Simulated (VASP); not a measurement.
# Dynamics of AlNi3 at finite temperature, part 3 of 3

Wanted: temperature, pressure and structure of AlNi3 along a short trajectory. The start is a computed cell from the Materials Project.

VASP 6.6.1; PBE, spin-polarised from a ferromagnetic start; plane waves and PAW (Ni, Al).

Still holding for the runs below: The magnetic state follows from one typed start and may not be the lowest.

So far. Step 2 (Relax the host): The run ended after 3 ionic steps, 0.032 eV below its first step, once forces and stress met EDIFFG = -0.02.

## (3) Molecular dynamics (continued)

From OUTCAR (step 3):

```text
 Found      4 irreducible k-points:

   k-points           NKPTS =      4   k-points in BZ     NKDIM =      4   number of bands    NBANDS=    156

   dimension x,y,z NGX =    28 NGY =   28 NGZ =   28
   dimension x,y,z NGXF=    56 NGYF=   56 NGZF=   56

   ENCUT  =  230.0 eV  16.90 Ry    4.11 a.u.   8.81  8.81  8.81*2*pi/ulx,y,z

   NELECT =     264.0000    total number of electrons

 E-fermi :   9.4322

 spin component 1
 k-point     1 :       0.2500    0.2500    0.2500
  band No.  band energies     occupation
    ...
    130       9.2311      0.81132
    131       9.2677      0.76736
    132       9.3257      0.68413
    133       9.3518      0.64184
    134       9.3890      0.57777
    135       9.6481      0.17286
    136       9.8822      0.03685
    137       9.9022      0.03206
    138      10.1879      0.00415
    139      10.2483      0.00268
    ...

 k-point     2 :      -0.2500    0.2500    0.2500
  band No.  band energies     occupation
    ...
    130       9.2362      0.80560
    131       9.2897      0.73766
    132       9.3208      0.69174
    133       9.3546      0.63718
    134       9.3847      0.58533
    135       9.6035      0.22412
    136       9.7897      0.06962
    137       9.8850      0.03615
    138      10.2665      0.00235
    139      10.3008      0.00184
    ...

 k-point     3 :      -0.2500   -0.2500    0.2500
  band No.  band energies     occupation
    ...
    130       9.2508      0.78844
    131       9.2771      0.75495
    132       9.3073      0.71217
    133       9.3461      0.65123
    134       9.3837      0.58701
    135       9.6359      0.18593
    136       9.8824      0.03682
    137       9.9080      0.03077
    138      10.2414      0.00282
    139      10.2629      0.00241
    ...

 k-point     4 :       0.2500   -0.2500    0.2500
  band No.  band energies     occupation
    ...
    131       9.2730      0.76039
    132       9.3053      0.71514
    133       9.3461      0.65121
    134       9.3767      0.59926
    135       9.6378      0.18387
    136       9.8899      0.03494
    137       9.9223      0.02782
    138      10.2249      0.00318
    139      10.2927      0.00195
    140      10.3212      0.00158
    ...

  Total      -39.2388965    -45.9977462    -40.4118910      0.2449702      0.0033462     -2.4092710
  in kB     -173.5861984   -203.4861990   -178.7753265      1.0837064      0.0148030    -10.6582047
  external PRESSURE =    -185.2825746 kB  Pullay stress =       0.0000000 kB

  energy-cutoff  :      230.00
  volume of cell :      362.17
      direct lattice vectors                 reciprocal lattice vectors
     7.128049800  0.000000000  0.000000000     0.140290827  0.000000000  0.000000000
     0.000000000  7.128049800  0.000000000     0.000000000  0.140290827  0.000000000
     0.000000000  0.000000000  7.128049800     0.000000000  0.000000000  0.140290827

 POSITION                                       TOTAL-FORCE (eV/Angst)
 -----------------------------------------------------------------------------------
      1.94148      1.49805      0.02236        -0.200158      1.455891     -0.073226
      1.67783      1.78310      3.57181         1.213232      1.005653      0.176899
      1.94580      5.60347      0.00620        -0.487864     -0.885000      0.479385
      1.63878      5.46561      3.81553        -0.463146     -1.056139     -1.510991
      5.23009      1.83198      7.01910         0.716128      0.260406      0.278852
      5.21711      1.57294      3.61976         0.070106      0.650149     -0.701546
      5.28314      5.15279      7.07985         0.637819     -0.152474      0.296775
      5.35641      5.39725      3.57168         0.886177     -0.238165     -0.255148
      1.89750      0.11436      1.88941        -0.669047     -1.193998     -0.376379
      1.67959      0.14151      5.33867         0.785801     -0.663902     -0.587599
      1.67480      3.44525      1.73504         1.132350      0.775741      1.017768
      1.70794      3.53557      5.53335         0.578619      0.187859     -0.719860
      5.47756      7.10181      1.52675        -1.277586      0.200678      1.214135
      5.44862      6.93555      5.32292         0.428827      1.187592     -0.505059
      5.31202      3.50772      1.94116         0.706685     -0.064084     -0.803951
      5.31534      3.54969      5.16404         0.220503      0.567977      0.863041
      7.08248      1.79502      1.60549        -0.100070      0.041562      0.445724
      0.00310      1.81093      5.43061        -0.563517      0.205660      0.121663
      7.10659      5.40186      1.94936         0.612063     -0.313023     -0.636214
      0.03887      5.33037      5.53085        -0.174493     -0.222776     -0.641330
      3.56829      1.76076      1.73157         0.522738     -0.406174      0.712223
      3.61198      2.07211      5.27419        -1.302588     -1.677650     -0.099995
      3.71644      5.38007      1.80301        -1.002457      0.060309     -0.990691
      3.54011      5.32247      5.18680         0.042587     -1.283083      1.374899
      7.12662      0.03849      7.08197         0.165895     -0.476158      0.301544
      7.11755      0.26476      3.45561        -0.286677     -1.443003      0.343276
      0.17282      3.71388      0.16784        -1.572102     -0.268498     -1.103943
      7.07156      3.51999      3.70501         0.723187      0.071900     -1.043072
      3.81129      6.98582      6.79447        -1.272110      1.258509      1.537487
      3.50186      6.84503      3.55869         0.489683      2.614627      0.079409
      3.50963      3.54070      0.08705        -0.174109      0.383974     -0.121159
      3.46971      3.66086      3.37245        -0.384889     -0.559027      0.926964
 -----------------------------------------------------------------------------------
    total drift:                                0.001587      0.025333     -0.000118

  FREE ENERGIE OF THE ION-ELECTRON SYSTEM (eV)
  ---------------------------------------------------
  free  energy   TOTEN  =      -169.1076075923 eV

  energy  without entropy=     -167.2440734122  energy(sigma->0) =     -168.17584050

[... 7 further parts left out ...]
```

The trajectory, sampled:

```tsv
time (fs)	T (K)	potential (meV/atom)	conserved (meV/atom)
2.0	1600	0.0	0.00
30.0	657	150.9	0.27
58.0	2450	235.2	0.07
86.0	2544	449.5	-0.42
114.0	1197	418.5	0.45
142.0	1357	312.3	0.61
170.0	1871	220.4	0.68
198.0	1716	148.5	0.91
224.0	1243	96.8	1.14
252.0	1188	120.3	1.21
280.0	2007	200.5	1.07
308.0	1864	295.7	1.18
336.0	1430	315.9	1.47
364.0	1779	253.0	1.54
392.0	1585	218.1	1.84
420.0	1646	123.4	1.98
```

Mean square displacement at the end: Ni 0.043 Å², Al 0.067 Å².

Positions (Å) and forces (eV/Å) at 420.0 fs:

```xyz
32
Lattice="7.128 0.000 0.000 0.000 7.128 0.000 0.000 0.000 7.128" Properties=species:S:1:pos:R:3:forces:R:3 pbc="T T T"
Ni    1.941    1.498    0.022   -0.200    1.456   -0.073
Ni    1.678    1.783    3.572    1.213    1.006    0.177
Ni    1.946    5.603    0.006   -0.488   -0.885    0.479
Ni    1.639    5.466    3.816   -0.463   -1.056   -1.511
Ni    5.230    1.832    7.019    0.716    0.260    0.279
Ni    5.217    1.573    3.620    0.070    0.650   -0.702
Ni    5.283    5.153    7.080    0.638   -0.152    0.297
Ni    5.356    5.397    3.572    0.886   -0.238   -0.255
Ni    1.897    0.114    1.889   -0.669   -1.194   -0.376
Ni    1.680    0.142    5.339    0.786   -0.664   -0.588
Ni    1.675    3.445    1.735    1.132    0.776    1.018
Ni    1.708    3.536    5.533    0.579    0.188   -0.720
Ni    5.478    7.102    1.527   -1.278    0.201    1.214
Ni    5.449    6.936    5.323    0.429    1.188   -0.505
Ni    5.312    3.508    1.941    0.707   -0.064   -0.804
Ni    5.315    3.550    5.164    0.221    0.568    0.863
Ni    7.082    1.795    1.605   -0.100    0.042    0.446
Ni    0.003    1.811    5.431   -0.564    0.206    0.122
Ni    7.107    5.402    1.949    0.612   -0.313   -0.636
Ni    0.039    5.330    5.531   -0.174   -0.223   -0.641
Ni    3.568    1.761    1.732    0.523   -0.406    0.712
Ni    3.612    2.072    5.274   -1.303   -1.678   -0.100
Ni    3.716    5.380    1.803   -1.002    0.060   -0.991
Ni    3.540    5.322    5.187    0.043   -1.283    1.375
Al    7.127    0.038    7.082    0.166   -0.476    0.302
Al    7.118    0.265    3.456   -0.287   -1.443    0.343
Al    0.173    3.714    0.168   -1.572   -0.268   -1.104
Al    7.072    3.520    3.705    0.723    0.072   -1.043
Al    3.811    6.986    6.794   -1.272    1.259    1.537
Al    3.502    6.845    3.559    0.490    2.615    0.079
Al    3.510    3.541    0.087   -0.174    0.384   -0.121
Al    3.470    3.661    3.372   -0.385   -0.559    0.927
```

This step gave:

```yaml
electronic_cycles: 858
electrons: 264
mean_temperature_over_the_second_half: 1591 K
mean_potential_energy_over_the_second_half: -5.198 eV/atom
drift_of_conserved_energy: 4.184 meV/atom/ps
```

Second half of the stage. The pair distribution g(r) by r; read off at these points:

```tsv
r (Å)	Ni-Ni	Ni-Al	Al-Al
0.04	0	0	0
0.30	0	0	0
0.64	0	0	0
0.90	0	0	0
1.16	0	0	0
1.41	0	0	0
1.76	0	0	0
2.01	0.058	0.037	0
2.27	1.43	2.45	0
2.53	3.45	4.48	0
2.61	2.65	3.39	0
2.87	0.562	0.752	0.437
3.13	0.3	0.123	0.368
3.39	0.652	0.017	2.02
3.56	0.973	0.032	2.78
3.73	0.684	0.054	2.01
3.99	0.615	0.756	0.567
4.24	1.51	2.42	0.2
4.33	1.96	2.78	0.064
4.59	1.16	1.52	0.557
4.84	0.917	0.267	1.95
5.01	1.13	0.169	3.37
5.10	1.09	0.171	2.97
5.36	0.808	0.771	1.11
5.61	1.12	1.54	0.219
5.70	1.05	1.48	0.416
5.96	0.657	0.579	0.897
```

Beyond half the shortest lattice vector, 3.6 Å, g(r) counts periodic images.

From every step, with the plain mean of all displacements taken off; figures from the saved frames alone differ a little. Mean square displacement against time:

```tsv
time (fs)	Ni (Å²)	Al (Å²)
10	0.00700	0.0103
20	0.0239	0.0299
30	0.0449	0.0420
40	0.066	0.0438
50	0.089	0.0567
60	0.121	0.109
70	0.165	0.186
80	0.213	0.211
90	0.256	0.196
100	0.286	0.192
110	0.296	0.188
120	0.287	0.173
130	0.265	0.159
140	0.237	0.146
150	0.202	0.126
160	0.163	0.106
170	0.124	0.102
180	0.0896	0.109
190	0.0619	0.102
200	0.0425	0.0756
210	0.0327	0.0506
220	0.0312	0.0397
230	0.0337	0.0393
240	0.0372	0.0419
250	0.0415	0.0442
260	0.0483	0.0472
270	0.0614	0.0523
280	0.0829	0.061
290	0.108	0.0723
300	0.129	0.0836
310	0.144	0.0992
320	0.153	0.122
330	0.158	0.146
340	0.157	0.152
350	0.149	0.134
360	0.136	0.111
370	0.120	0.102
380	0.102	0.102
390	0.0828	0.096
400	0.0647	0.0837
410	0.0502	0.0712
```

## (4) Summary of results

```json
{
 "stage 1 (nose, 1600 to 1600 K)": "mean temperature over the second half 1591 K"
}
```

In words: Over the second half of the last stage the temperature averages 1591 K, against a target of 1600 K at its end. The stage lasts 418 fs, and over its second half the mean square displacements average 0.092 Å² for Ni and 0.084 Å² for Al. The run is short and the cell small, so averages carry sampling noise and a crystal can overheat past its melting point. The potential energy still drifts in the second half, so the structure has not settled and the averages are not those of equilibrium. Pair distances beyond half the cell's width count periodic images.

What the underlying runs cost (VASP, PBE, spin-polarised, AlNi3), all on 4 MPI ranks of AMD EPYC 7R43 (Zen 3), shared host:

| run | atoms | k-mesh | cutoff | wall time |
| --- | --- | --- | --- | --- |
| cell relaxation | 4 | 7×7×7 | 360 eV | 38 s |
| dynamics of 210 steps | 32 | 2×2×2 | 230 eV | 1.7 h |

[Lines on the potential files, build, host, timing and source positions are cut from VASP's logs without a mark.]

[Logs are printed without paths, hosts, clocks, repeated set-up lines and the standing remarks that a program may print on its own settings, such as how far it seeks lower states.]

[Hosts, paths, dates, database ids (printed as entryN), source tags and the programs' standing remarks are cut or masked in the printed files.]

[Runs that stopped without an error message from VASP are left out.]
